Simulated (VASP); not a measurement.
# CrCdF6 in VASP: single point with PBEsol+U

Aim: the single point of CrCdF6 with PBEsol+U.

Program: VASP 6.6.1. These are calculated values, not measurements. Logs are shortened: lines on timing, memory, paths and dates and some standing lists are left out, and cuts for length are marked.

## 1. The cell of the first run

The typed cell holds 16 atoms: a = 5.140 Å, b = 10.280 Å, c = 5.551 Å, α = 62.42°, β = 62.42°, γ = 60.00°.

## 2. Single point, PBEsol+U, collinear spin, ferromagnetic start

Contents of INCAR:

```
SYSTEM = CrCdF6
ALGO = Normal ; EDIFF = 1E-6
ENCUT = 520 ; GGA = PS
ISIF = 2 ; ISMEAR = -1
ISPIN = 2 ; KPAR = 4
LASPH = .TRUE. ; LCHARG = .FALSE.
LDAU = .TRUE. ; LDAUJ = 0 0 0
LDAUL = -1 2 -1 ; LDAUPRINT = 1
LDAUTYPE = 2 ; LDAUU = 0 3.7 0
LMAXMIX = 4 ; LORBIT = 11
LREAL = Auto ; LWAVE = .FALSE.
MAGMOM = 0 0 2 2 0 0 0 0 0 0 0 0 0 0 0 0 ; NBANDS = 84
NELM = 150 ; PREC = Accurate
SIGMA = 0.02
```

Contents of KPOINTS:

```
k-points
0
G
  5 3 5
  0 0 0
```

Contents of POSCAR:

```
CrCdF6
1.0
   -2.5700000000      4.4513705800      0.0000000000
  -10.2800000000      0.0000000000      0.0000000000
   -2.5700000000      1.4837901900      4.6916666700
Cd Cr F
2 2 12
Direct
    0.5000000000      0.2500000000      0.5000000000
    0.5000000000      0.7500000000      0.5000000000
    0.0000000000      0.0000000000      0.0000000000
    0.0000000000      0.5000000000      0.0000000000
    0.2159217088      0.3186531397      0.2273522726
    0.2159217088      0.8186531397      0.2273522726
    0.6373110860      0.4597007315      0.2273733615
    0.6373110860      0.9597007315      0.2273733615
    0.9193921872      0.1079553825      0.2274119458
    0.9193921872      0.6079553825      0.2274119458
    0.7840782912      0.1813468603      0.7726477274
    0.7840782912      0.6813468603      0.7726477274
    0.3626889140      0.0402992685      0.7726266385
    0.3626889140      0.5402992685      0.7726266385
    0.0806078128      0.3920446175      0.7725880542
    0.0806078128      0.8920446175      0.7725880542
```

Potentials or basis: VASP PAW PBE potentials, release 64 (Cd, Cr_pv, F).

The run is started by

```bash
> cat potpaw_PBE.64/Cd/POTCAR potpaw_PBE.64/Cr_pv/POTCAR potpaw_PBE.64/F/POTCAR > POTCAR
> mpirun -np 4 vasp_std > vasp.out
```

OUTCAR:

```text
SYSTEM = CrCdF6
   EDIFF = 1E-6
   ENCUT = 520
   GGA = PS
   ISIF = 2
   ISMEAR = -1
   ISPIN = 2
   LASPH = .TRUE.
   LORBIT = 11
   LREAL = Auto
   NELM = 150
   PREC = Accurate

 ion  position               nearest neighbor table
   1  0.500  0.250  0.500-   9 2.22  15 2.22  13 2.22   7 2.22   5 2.22  11 2.22
   2  0.500  0.750  0.500-  10 2.22  16 2.22  14 2.22   8 2.22   6 2.22  12 2.22
   3  0.000  0.000  0.000-   6 1.83  11 1.83   8 1.83  13 1.83   9 1.83  16 1.83
   4  0.000  0.500  0.000-   5 1.83  12 1.83   7 1.83  14 1.83  10 1.83  15 1.83
   5  0.216  0.319  0.227-   4 1.83   1 2.22
   6  0.216  0.819  0.227-   3 1.83   2 2.22
   7  0.637  0.460  0.227-   4 1.83   1 2.22
   8  0.637  0.960  0.227-   3 1.83   2 2.22
   9  0.919  0.108  0.227-   3 1.83   1 2.22
  10  0.919  0.608  0.227-   4 1.83   2 2.22
  11  0.784  0.181  0.773-   3 1.83   1 2.22
  12  0.784  0.681  0.773-   4 1.83   2 2.22
  13  0.363  0.040  0.773-   3 1.83   1 2.22
  14  0.363  0.540  0.773-   4 1.83   2 2.22
  15  0.081  0.392  0.773-   4 1.83   1 2.22
  16  0.081  0.892  0.773-   3 1.83   2 2.22

  LATTYP: Found a base centered monoclinic cell.
 ALAT       =     9.8414164594
 B/A-ratio  =     0.5222825419
 C/A-ratio  =     0.9046198980
 COS(beta)  =    -0.3015399663

  Lattice vectors:

 A1 = (   0.0000000000,   2.9675803900,  -4.6916666700)
 A2 = (   2.5700000000,  -1.4837901900,  -4.6916666700)
 A3 = (  -7.7100000000,  -4.4513705800,   0.0000000000)

Analysis of symmetry for initial positions (statically):
=====================================================================
 Subroutine PRICEL returns following result:

  LATTYP: Found a trigonal (rhomboedric) cell.
 ALAT       =     5.5514204951
 COS(alpha) =     0.5713646406
[... 12 lines left out ...]
 Subroutine GETGRP returns: Found  2 space group operations
 (whereof  2 operations were pure point group operations)
 out of a pool of  4 trial point group operations.

The static configuration has the point symmetry S_2 .

Analysis of symmetry for dynamics (positions and initial velocities):
=====================================================================
 Subroutine PRICEL returns following result:

  LATTYP: Found a trigonal (rhomboedric) cell.
 ALAT       =     5.5514204951
 COS(alpha) =     0.5713646406
[... 12 lines left out ...]
 Subroutine GETGRP returns: Found  2 space group operations
 (whereof  2 operations were pure point group operations)
 out of a pool of  4 trial point group operations.

The dynamic configuration has the point symmetry S_2 .

Analysis of structural, dynamic, and magnetic symmetry:
=====================================================================
 Subroutine PRICEL returns following result:

  LATTYP: Found a trigonal (rhomboedric) cell.
 ALAT       =     5.5514204951
 COS(alpha) =     0.5713646406
[... 12 lines left out ...]
 Subroutine GETGRP returns: Found  2 space group operations
 (whereof  2 operations were pure point group operations)
 out of a pool of  4 trial point group operations.

The overall configuration has the point symmetry S_2 .

 Subroutine INISYM returns: Found  2 space group operations
 (whereof  2 operations are pure point group operations),
 and found     2 'primitive' translations

----------------------------------------------------------------------------------------

                                     Primitive cell

  volume of cell :     107.3455

  direct lattice vectors                    reciprocal lattice vectors
     0.000000000 -2.967580390  4.691666670     0.000000000 -0.224649910  0.071047957
     2.570000000  1.483790190  4.691666670     0.194552529  0.112324955  0.071047957
    -2.570000000  1.483790190  4.691666670    -0.194552529  0.112324955  0.071047957

  length of vectors
     5.551420495  5.551420491  5.551420491     0.235617050  0.235617050  0.235617050

  position of ions in fractional coordinates (direct lattice)
[... 164 lines left out ...]
  0.0344  0.0001 -0.0023  0.6361  0.2887
  0.0001  0.0344 -0.0029  0.2887  0.7330

spin component  2

  0.1680  0.1030 -0.0000 -0.0120 -0.0000
  0.1030  0.2566 -0.0000  0.0000 -0.0120
 -0.0000 -0.0000  0.1366 -0.0000  0.0000
 -0.0120  0.0000 -0.0000  0.2564 -0.1029
 -0.0000 -0.0120  0.0000 -0.1029  0.1680

 occupancies and eigenvectors

  o =  0.0995  v =  0.0000  0.0000  0.0000  0.0000  0.0000 -0.8126  0.5475  0.0001  0.0625  0.1897      0.0000  0.0000  0.0000  0.0000  0.0000  0.0000  0.0000  0.0000  0.0000  0.0000
  o =  0.0995  v =  0.0000  0.0000  0.0000  0.0000  0.0000  0.1897 -0.0625 -0.0001  0.5475  0.8126      0.0000  0.0000  0.0000  0.0000  0.0000  0.0000  0.0000  0.0000  0.0000  0.0000
  o =  0.1366  v =  0.0000  0.0000  0.0000  0.0000  0.0000  0.0002 -0.0000  1.0000  0.0002 -0.0001      0.0000  0.0000  0.0000  0.0000  0.0000  0.0000  0.0000  0.0000  0.0000  0.0000
  o =  0.2092  v =  0.0010 -0.0011 -1.0000 -0.0027 -0.0039  0.0000  0.0000  0.0000  0.0000  0.0000      0.0000  0.0000  0.0000  0.0000  0.0000  0.0000  0.0000  0.0000  0.0000  0.0000
  o =  0.3249  v =  0.0000  0.0000  0.0000  0.0000  0.0000  0.1149  0.0786  0.0002 -0.8308  0.5390      0.0000  0.0000  0.0000  0.0000  0.0000  0.0000  0.0000  0.0000  0.0000  0.0000
  o =  0.3251  v =  0.0000  0.0000  0.0000  0.0000  0.0000 -0.5389 -0.8308  0.0001 -0.0786  0.1148      0.0000  0.0000  0.0000  0.0000  0.0000  0.0000  0.0000  0.0000  0.0000  0.0000
  o =  0.3898  v = -0.1347 -0.0696  0.0003  0.7599 -0.6322  0.0000  0.0000  0.0000  0.0000  0.0000      0.0000  0.0000  0.0000  0.0000  0.0000  0.0000  0.0000  0.0000  0.0000  0.0000
  o =  0.3900  v =  0.6329  0.7592  0.0002  0.0695 -0.1349  0.0000  0.0000  0.0000  0.0000  0.0000      0.0000  0.0000  0.0000  0.0000  0.0000  0.0000  0.0000  0.0000  0.0000  0.0000
  o =  0.9793  v = -0.4106  0.2814  0.0034 -0.5820 -0.6430  0.0000  0.0000  0.0000  0.0000  0.0000      0.0000  0.0000  0.0000  0.0000  0.0000  0.0000  0.0000  0.0000  0.0000  0.0000
  o =  0.9793  v = -0.6424  0.5827 -0.0037  0.2812  0.4107  0.0000  0.0000  0.0000  0.0000  0.0000      0.0000  0.0000  0.0000  0.0000  0.0000  0.0000  0.0000  0.0000  0.0000  0.0000

atom =   4  type =  2  l = 2

 onsite density matrix

spin component  1

  0.7326 -0.2887  0.0007  0.0344  0.0001
 -0.2887  0.6368 -0.0009  0.0001  0.0344
  0.0007 -0.0009  0.2093 -0.0023 -0.0029
  0.0344  0.0001 -0.0023  0.6361  0.2887
  0.0001  0.0344 -0.0029  0.2887  0.7330

spin component  2

  0.1680  0.1030 -0.0000 -0.0120 -0.0000
  0.1030  0.2566 -0.0000  0.0000 -0.0120
 -0.0000 -0.0000  0.1366 -0.0000  0.0000
 -0.0120  0.0000 -0.0000  0.2564 -0.1029
 -0.0000 -0.0120  0.0000 -0.1029  0.1680

 occupancies and eigenvectors

  o =  0.0995  v =  0.0000  0.0000  0.0000  0.0000  0.0000 -0.8126  0.5475  0.0001  0.0625  0.1897      0.0000  0.0000  0.0000  0.0000  0.0000  0.0000  0.0000  0.0000  0.0000  0.0000
  o =  0.0995  v =  0.0000  0.0000  0.0000  0.0000  0.0000  0.1897 -0.0625 -0.0001  0.5475  0.8126      0.0000  0.0000  0.0000  0.0000  0.0000  0.0000  0.0000  0.0000  0.0000  0.0000
  o =  0.1366  v =  0.0000  0.0000  0.0000  0.0000  0.0000  0.0002 -0.0000  1.0000  0.0002 -0.0001      0.0000  0.0000  0.0000  0.0000  0.0000  0.0000  0.0000  0.0000  0.0000  0.0000
  o =  0.2092  v =  0.0010 -0.0011 -1.0000 -0.0027 -0.0039  0.0000  0.0000  0.0000  0.0000  0.0000      0.0000  0.0000  0.0000  0.0000  0.0000  0.0000  0.0000  0.0000  0.0000  0.0000
  o =  0.3249  v =  0.0000  0.0000  0.0000  0.0000  0.0000  0.1149  0.0786  0.0002 -0.8308  0.5390      0.0000  0.0000  0.0000  0.0000  0.0000  0.0000  0.0000  0.0000  0.0000  0.0000
  o =  0.3251  v =  0.0000  0.0000  0.0000  0.0000  0.0000 -0.5389 -0.8308  0.0001 -0.0786  0.1148      0.0000  0.0000  0.0000  0.0000  0.0000  0.0000  0.0000  0.0000  0.0000  0.0000
  o =  0.3898  v = -0.1347 -0.0696  0.0003  0.7599 -0.6322  0.0000  0.0000  0.0000  0.0000  0.0000      0.0000  0.0000  0.0000  0.0000  0.0000  0.0000  0.0000  0.0000  0.0000  0.0000
  o =  0.3900  v =  0.6329  0.7592  0.0002  0.0695 -0.1349  0.0000  0.0000  0.0000  0.0000  0.0000      0.0000  0.0000  0.0000  0.0000  0.0000  0.0000  0.0000  0.0000  0.0000  0.0000
  o =  0.9793  v = -0.4106  0.2814  0.0034 -0.5820 -0.6430  0.0000  0.0000  0.0000  0.0000  0.0000      0.0000  0.0000  0.0000  0.0000  0.0000  0.0000  0.0000  0.0000  0.0000  0.0000
  o =  0.9793  v = -0.6424  0.5827 -0.0037  0.2812  0.4107  0.0000  0.0000  0.0000  0.0000  0.0000      0.0000  0.0000  0.0000  0.0000  0.0000  0.0000  0.0000  0.0000  0.0000  0.0000

 number of electron     131.9999985 magnetization       3.9999178

 Free energy of the ion-electron system (eV)
  ---------------------------------------------------
  ext. energy  EPLUGINS =         0.00000000
  ---------------------------------------------------
  free energy    TOTEN  =       -78.03775200 eV

  energy without entropy =      -78.03775200  energy(sigma->0) =      -78.03775200

 E-fermi :  -1.1795     XC(G=0):  -9.6776

 val. band max:       -1.6570122147   @ k =   0.4000   0.0000   0.4000
 cond. band min:       0.0137859526   @ k =   0.0000   0.0000   0.0000
 fundamental gap:      1.6707981673
 Fermi energy:        -1.1794590533

 spin component 1

 k-point     1 :       0.0000    0.0000    0.0000
  band No.  band energies     occupation
      1     -46.1113      1.00000
      2     -46.1113      1.00000
      3     -45.6703      1.00000
      4     -45.6703      1.00000
      5     -45.6653      1.00000
      6     -45.6652      1.00000
[... 3881 lines left out ...]
     77       6.3869      0.00000
     78       6.3917      0.00000

 [... further k-points ...]

 [bands above 78 left out]

------------------------ aborting loop because EDIFF is reached ----------------------------------------

  FORCE on cell =-STRESS in cart. coord.  units (eV):
  Direction    XX          YY          ZZ          XY          YZ          ZX
  --------------------------------------------------------------------------------------
  -------------------------------------------------------------------------------------
  Total        2.2560781      2.2432299      2.1106044     -0.0174907     -0.0034639     -0.0061332
  in kB       16.8364564     16.7405744     15.7508284     -0.1305281     -0.0258498     -0.0457702
  external PRESSURE =      16.4426197 kB  Pullay stress =       0.0000000 kB

 VOLUME and BASIS-vectors are now :
 -----------------------------------------------------------------------------
  energy-cutoff  :      520.00
  volume of cell :      214.69
      direct lattice vectors                 reciprocal lattice vectors
    -2.570000000  4.451370580  0.000000000     0.000000000  0.224649910 -0.071047957
   -10.280000000  0.000000000  0.000000000    -0.097276265 -0.056162477 -0.035523979
    -2.570000000  1.483790190  4.691666670     0.000000000  0.000000000  0.213143872

 POSITION                                       TOTAL-FORCE (eV/Angst)
 -----------------------------------------------------------------------------------
     -5.14000      2.96758      2.34583         0.000000      0.000000      0.000000
    -10.28000      2.96758      2.34583         0.000000      0.000000      0.000000
      0.00000      0.00000      0.00000         0.000000      0.000000      0.000000
     -5.14000      0.00000      0.00000         0.000000      0.000000      0.000000
     -4.41497      1.29849      1.06666         0.100444      0.124736      0.094814
     -9.55497      1.29849      1.06666         0.100444      0.124736      0.094814
[... 8 lines left out ...]
     -6.22293      1.50517      3.62473         0.162415     -0.021931     -0.097206
    -11.36293      1.50517      3.62473         0.162415     -0.021931     -0.097206
 -----------------------------------------------------------------------------------
    total drift:                                0.000000     -0.000000     -0.000000

  FREE ENERGIE OF THE ION-ELECTRON SYSTEM (eV)
  ---------------------------------------------------
  free  energy   TOTEN  =       -78.0377520014 eV

  energy  without entropy=      -78.0377520014  energy(sigma->0) =      -78.03775200

 total charge

# of ion       s       p       d       tot
------------------------------------------
    1        0.234   0.206   9.690  10.131
    2        0.234   0.206   9.690  10.131
    3        0.369   6.494   3.894  10.756
    4        0.369   6.494   3.894  10.756
    5        1.739   4.336   0.000   6.075
    6        1.739   4.336   0.000   6.075
[... 8 lines left out ...]
   15        1.739   4.336   0.000   6.075
   16        1.739   4.336   0.000   6.075
--------------------------------------------------
tot         22.072  65.436  27.168 114.676

 magnetization (x)

# of ion       s       p       d       tot
------------------------------------------
    1        0.004   0.001  -0.002   0.004
    2        0.004   0.001  -0.002   0.004
    3        0.009   0.019   1.960   1.989
    4        0.009   0.019   1.960   1.989
    5        0.000  -0.005   0.000  -0.005
    6        0.000  -0.005   0.000  -0.005
[... 8 lines left out ...]
   15        0.000  -0.005   0.000  -0.005
   16        0.000  -0.005   0.000  -0.005
--------------------------------------------------
tot          0.026  -0.021   3.917   3.922
```

Wall time 22 min (4 MPI ranks of Intel Xeon Platinum 8259CL at 2.50GHz (Skylake/Cascade Lake), shared host); peak memory 1.1 GiB.

What came out:

```yaml
Free_energy: -78.0378 eV
Pressure: 1.6 GPa
Largest_force: 0.191 eV/Å
Band_gap_on_the_k_mesh: 1.67 eV
Net_moment: 4.00 μB per cell
Site_moments: Cd +0.00; Cr +1.99; F -0.01 μB
Valence_electrons_inside_the_program's_atomic_spheres: Cd 10.13; Cr 10.76; F 6.08
```

Forces on the atoms (eV/Å):
```
Cd   0.000  0.000  0.000
Cd   0.000  0.000  0.000
Cr   0.000  0.000  0.000
Cr   0.000  0.000  0.000
F    0.100  0.125  0.095
F    0.100  0.125  0.095
F    0.063 -0.152  0.096
F    0.063 -0.152  0.096
F   -0.162  0.022  0.097
F   -0.162  0.022  0.097
F   -0.100 -0.125 -0.095
F   -0.100 -0.125 -0.095
F   -0.063  0.152 -0.096
F   -0.063  0.152 -0.096
F    0.162 -0.022 -0.097
F    0.162 -0.022 -0.097
```

Levels at points of the mesh, in eV from the valence-band top:
Spin up:
```tsv
k point	band 66	band 67	band 68	band 69	band 70	band 71
(0.00, 0.00, 0.00)	-0.11	-0.03	-0.03	1.67	1.73	3.83
```
Spin down:
| k point | band 62 | band 63 | band 64 | band 65 | band 66 | band 67 |
| --- | --- | --- | --- | --- | --- | --- |
| (0.00, 0.00, 0.00) | -0.99 | -0.99 | -0.92 | 3.10 | 3.13 | 4.34 |

Eigenvalues of the final occupation matrices:
```tsv
site	spin	trace	eigenvalues
site 3 d	1	2.95	0.21 0.39 0.39 0.98 0.98
site 3 d	2	0.99	0.10 0.10 0.14 0.32 0.33
site 4 d	1	2.95	0.21 0.39 0.39 0.98 0.98
site 4 d	2	0.99	0.10 0.10 0.14 0.32 0.33
```

Caveat: the PAW data sets were made with another functional, which shifts forces and pressure a little; only a ferromagnetic start was run, and an antiferromagnetic order may lie lower in energy. A k mesh can miss the band edges.
